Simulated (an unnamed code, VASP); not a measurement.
# AlP in two plane-wave programs, part 2 of 2

Aim: how closely do two programs agree when they are given the same cell, functional and k mesh? The cell is taken from a series of runs on this material, whose earlier steps may have relaxed, scaled, displaced or heated it; both programs get it as it stands.

VASP 6.6.1 and the unnamed code.

So far: Set-up; VASP: zone-centre phonons, PBE.

### 3. The unnamed code: zone-centre phonons, PBE

Level of this step: the unnamed code beside VASP: Kohn-Sham DFT, plane waves, PBE (unnamed code).

The unnamed code runs on its PAW soft_1 files.

The same cell, functional and mesh now go to the unnamed code, which takes its cutoff from its data sets.

Input file input.yaml:

```yaml
crystal:
  lattice:
    - [-0.0141535121, 2.7401962641, 2.7666016684]
    - [2.7401962641, -0.0141535121, 2.7666016684]
    - [2.726042752, 2.726042752, 0.0]
  atoms:
    - { symbol: Al, position: [0.0007452612, 0.0007452612, -0.0007452612] }
    - { symbol: P, position: [0.7492547388, 0.7492547388, 0.7507452612] }
kpoints:
  mp_grid: { grid: [12, 12, 12] }
hamiltonian:
  xc: pbe
  pseudopotentials: { kind: paw, paw: { folder: soft_1 } }
scf:
  occupations: { method: fixed }
output:
  eigenvalues: true
phonons:
  method: dfpt
```

The run is started by

```bash
$ dft run input.yaml --threads 4 --pin off --max-ram 10240MiB --backend cpu --events-out ev --progress --plain --runs-dir out
```

Numbers of over 12 decimals in the logs are rounded to 6 here.

The log of the run:

```text
zone centre: on kpoints.mp_grid the ground state, and the responses unless they are solved on pairs of k-points, stand on 476 of the mesh's 1728 k-points, reduced under 2 symmetry operations, with k and −k counted as one. Each operation leaves every solved displacement unchanged or reverses it
Engine: dft, aarch64-unknown-linux-gnu
Pseudopotentials: kind: paw
Pseudopotential: Al, paw, valence charge 3, recommended cutoff 420 eV (normal), soft_1/Al.paw
Pseudopotential: P, paw, valence charge 5, recommended cutoff 420 eV (normal), soft_1/P.paw
Functional definition: PBE
  parameter kappa = 0.804
  parameter beta = 0.066725
  exchange = pbe_x(kappa = kappa, mu = beta*pi^2/3)
  correlation = pbe_c(beta = beta)
Crystal: 2 atoms, lattice volume = 41.546 Å³
Basis set: ecut = 420 eV, 853 PW (Γ), exchange–correlation on 54×54×54 points (8 copies of the dense FFT grid, shifted against one another)
Bands: 8, of which v1, the nominal top of the filled ones, is band 4 counted from 1 (3 counted from 0)
Symmetry: 4 space group operations
k-points: 476 of 1728 (irreducible under 2 space group operations, time reversal used)
Non-local potential: Al, projectors of the file, l = 0: 2, l = 1: 2, l = 2: 1
Non-local potential: P, projectors of the file, l = 0: 2, l = 1: 2, l = 2: 1
PAW form: soft (Blöchl's): semilocal exchange-correlation on the pseudo side does not see the compensation charge
PAW one-centre angular grid: Al, 110 points (default); XC on 64 Gauss nodes
PAW one-centre angular grid: P, 110 points (default); XC on 64 Gauss nodes
Initial density: superposition of atomic densities (chi_scale 0.1, normalization cell, long waves kept (reshape's long-wave potential 0.00 eV rms))
Initial wavefunctions: pseudopotential atomic-orbital guess
Functional: x = pbe(κ = 0.804, μ = 0.219515), c = pbe(β = 0.066725)
SCF iter   1: F=—  HF=-1294.711519 eV  |F-HF|=—  |Δ(HF+E_count)|=         —  Δρ=4.37e-2  dr2=1.04e0  ethr=3.10e-3  ⟨swp⟩=5.4  Hψ=28124  notcnv=0  defer=917
preconditioner: auto → none  [insulator: Δε(μ)=2.119 eV  Ē_g=10.117 eV  n_scr=8 (ndim 8)  ℏωp=16.3 eV  f_vac=0.000  ε∞_Penn≈3.6]
SCF iter   2: F=—  HF=-1294.459223 eV  |F-HF|=—  |Δ(HF+E_count)|=   2.52e-1  Δρ=1.86e-2  dr2=1.02e-1  ethr=3.10e-3  ⟨swp⟩=3.4  Hψ=10840  notcnv=0  defer=899
SCF iter   3: F=—  HF=-1294.445386 eV  |F-HF|=—  |Δ(HF+E_count)|=   1.38e-2  Δρ=6.37e-3  dr2=1.36e-2  ethr=1.27e-3  ⟨swp⟩=1.9  Hψ=4458  notcnv=0  defer=922
SCF iter   4: F=—  HF=-1294.444166 eV  |F-HF|=—  |Δ(HF+E_count)|=   1.22e-3  Δρ=4.78e-4  dr2=8.37e-5  ethr=1.70e-4  ⟨swp⟩=3.0  Hψ=5900  notcnv=0  defer=952
SCF iter   5: F=—  HF=-1294.444210 eV  |F-HF|=—  |Δ(HF+E_count)|=   4.43e-5  Δρ=7.01e-5  dr2=1.52e-6  ethr=1.05e-6  ⟨swp⟩=2.1  Hψ=6563  notcnv=0  defer=937
SCF iter   6: F=—  HF=-1294.444211 eV  |F-HF|=—  |Δ(HF+E_count)|=   1.13e-6  Δρ=1.68e-5  dr2=1.24e-7  ethr=1.90e-8  ⟨swp⟩=2.3  Hψ=5715  notcnv=0  defer=603
SCF iter   7: F=—  HF=-1294.444211 eV  |F-HF|=—  |Δ(HF+E_count)|=   5.12e-8  Δρ=3.82e-6  dr2=6.89e-9  ethr=1.55e-9  ⟨swp⟩=2.7  Hψ=5803  notcnv=0  defer=562
SCF iter   8: F=-1294.444211 eV  HF=-1294.444211 eV  |F-HF|=1.23e-11  |Δ(HF+E_count)|=  2.07e-10  Δρ=5.10e-7  dr2=7.68e-11  ethr=1.25e-12  ⟨swp⟩=8.5  Hψ=34001  notcnv=0
SCF 1 converged in 8 iterations: F = -1294.444211 eV  dr2 = 7.68e-11
  greatest PAW one-centre occupation: 0.773 electrons in one spin orbital (limit 2), on the P atom at site 1 (counted from 0), in its partial waves of l = 0
DFPT response loops at Γ: preconditioner auto → none (the input reference at scf.mixing.eps_inf says where Resta's filter doesn't serve); β = 0.50; Broyden in place of MSR1
SCF converged after 8 iterations
Free energy (F): -1294.444211 eV
Harris-Foulkes:  -1294.444211 eV  (|F-HF|=1.23e-11)
Internal energy: -1294.444211 eV  (E = F + TS)
E sigma→0 (E₀):  -1294.444211 eV
Fermi energy:    4.893013 eV
--- Per-component energies (eV) ---
  E_band       = 3.558988
  E_kinetic    = 91.559040
  E_local      = -79.908553  (includes V_loc(G=0)·N_el)
  E_nonlocal   = 42.460473
  E_hartree    = 25.459673
  E_xc         = -110.678320
  E_vxc        = -90.241052  (∫ρ·V_xc dr)
  E_paw        = -1027.685913  (= ΣΔE_a)
  E_vpaw       = -11.230203  (= ΣTr[D̂ρ^β])
  E_aug_tail   = -0.000002  (compensation charges beyond the density's cutoff)
  E_ewald      = -235.650610
  E_smearing   = -0.000000  (= −TS)
  E_closure    = -0.000000  (closes the sum)
  Σ components = -1294.444211   (vs F -1294.444211, Δ=0.00e0)
--- Band table (eV; the first three rows and the last of 476) ---
  k-point 0: bands = ["-6.5455", "4.8035", "4.8082", "4.8930", "7.9594", "9.3030", "9.3842", "9.4296"]
  k-point 1: bands = ["-6.4695", "4.2336", "4.7416", "4.7629", "8.2992", "9.4413", "9.5227", "9.5690"]
  k-point 2: bands = ["-6.2473", "3.0115", "4.5781", "4.5822", "8.3293", "9.7449", "9.8083", "10.4395"]
  k-point 475: bands = ["-4.3010", "-0.4411", "2.7622", "2.8851", "6.4837", "7.3753", "15.7189", "15.7508"]
--- Phonons (Γ-DFPT): 4 representative perturbations + reference, on 476 of 1728 k-points (Σ response iterations 12) ---
  k mesh reduced under 2 symmetry operations, with k and −k counted as one. Each operation leaves every solved displacement unchanged or reverses it
  ASR residual: 1.505e-5 → 0.000e0 eV/Å²; symmetrization residual: 1.041e-6 eV/Å²
  ASR residual per site (eV/Å²): 8.90e-6 1.51e-5
  Γ frequencies (cm⁻¹): 0.00 0.00 0.00 427.16 429.87 429.87
  non-analytic LO–TO correction: not included (Born effective charges unavailable; polar crystals: no LO–TO splitting at Γ)
```

The job ended after 13 s (4 threads of Arm Neoverse V2, shared host; peak memory 0.69 GiB).

In the SCF lines HF is the Harris–Foulkes energy and dr2 the Hartree energy of the density residual, in eV; the loop may stop once dr2 is under the threshold and the program's other checks hold. Hψ counts applications of the Hamiltonian.

### 4. Comparison

Known differences besides the potentials themselves: fixed occupations in the unnamed code, narrow Gaussian smearing in VASP; the cutoff is 420 eV in the unnamed code and 500 eV in VASP. Total energies have different zeros and are not compared.

The two programs side by side:

| quantity | unnamed code | VASP | difference |
| --- | --- | --- | --- |
| optical mode 1 (cm⁻¹) | 427.2 | 426.7 | +0.10 % |
| optical mode 2 to 3 (cm⁻¹) | 429.9 | 429.3 | +0.13 % |

Modes are paired by rising frequency, not by their patterns, so a pair may set unlike modes beside each other; they are those without the splitting of longitudinal modes.

### 5. What came out

```json
{"r.m.s. difference of the optical zone-centre modes, each program's sorted by frequency (zone-centre phonons, PBE)": "0.49 cm⁻¹"}
```

What this shows: The r.m.s. difference of the optical zone-centre modes, each program's sorted by frequency is 0.49 cm⁻¹ (zone-centre phonons, PBE). Such differences can come from data sets, numerical settings and the points named under the comparisons, not from the functional's error against experiment.

[Lines on the potential files, build, host, timing and source positions are cut from VASP's logs without a mark.]

[Logs are printed without paths, hosts, clocks, repeated set-up lines and the standing remarks that a program may print on its own settings, such as how far it seeks lower states.]

[Hosts, paths, dates, database ids (printed as entryN), source tags and the programs' standing remarks are cut or masked in the printed files.]

[VASP runs that did not converge can be left out without a line of their own.]
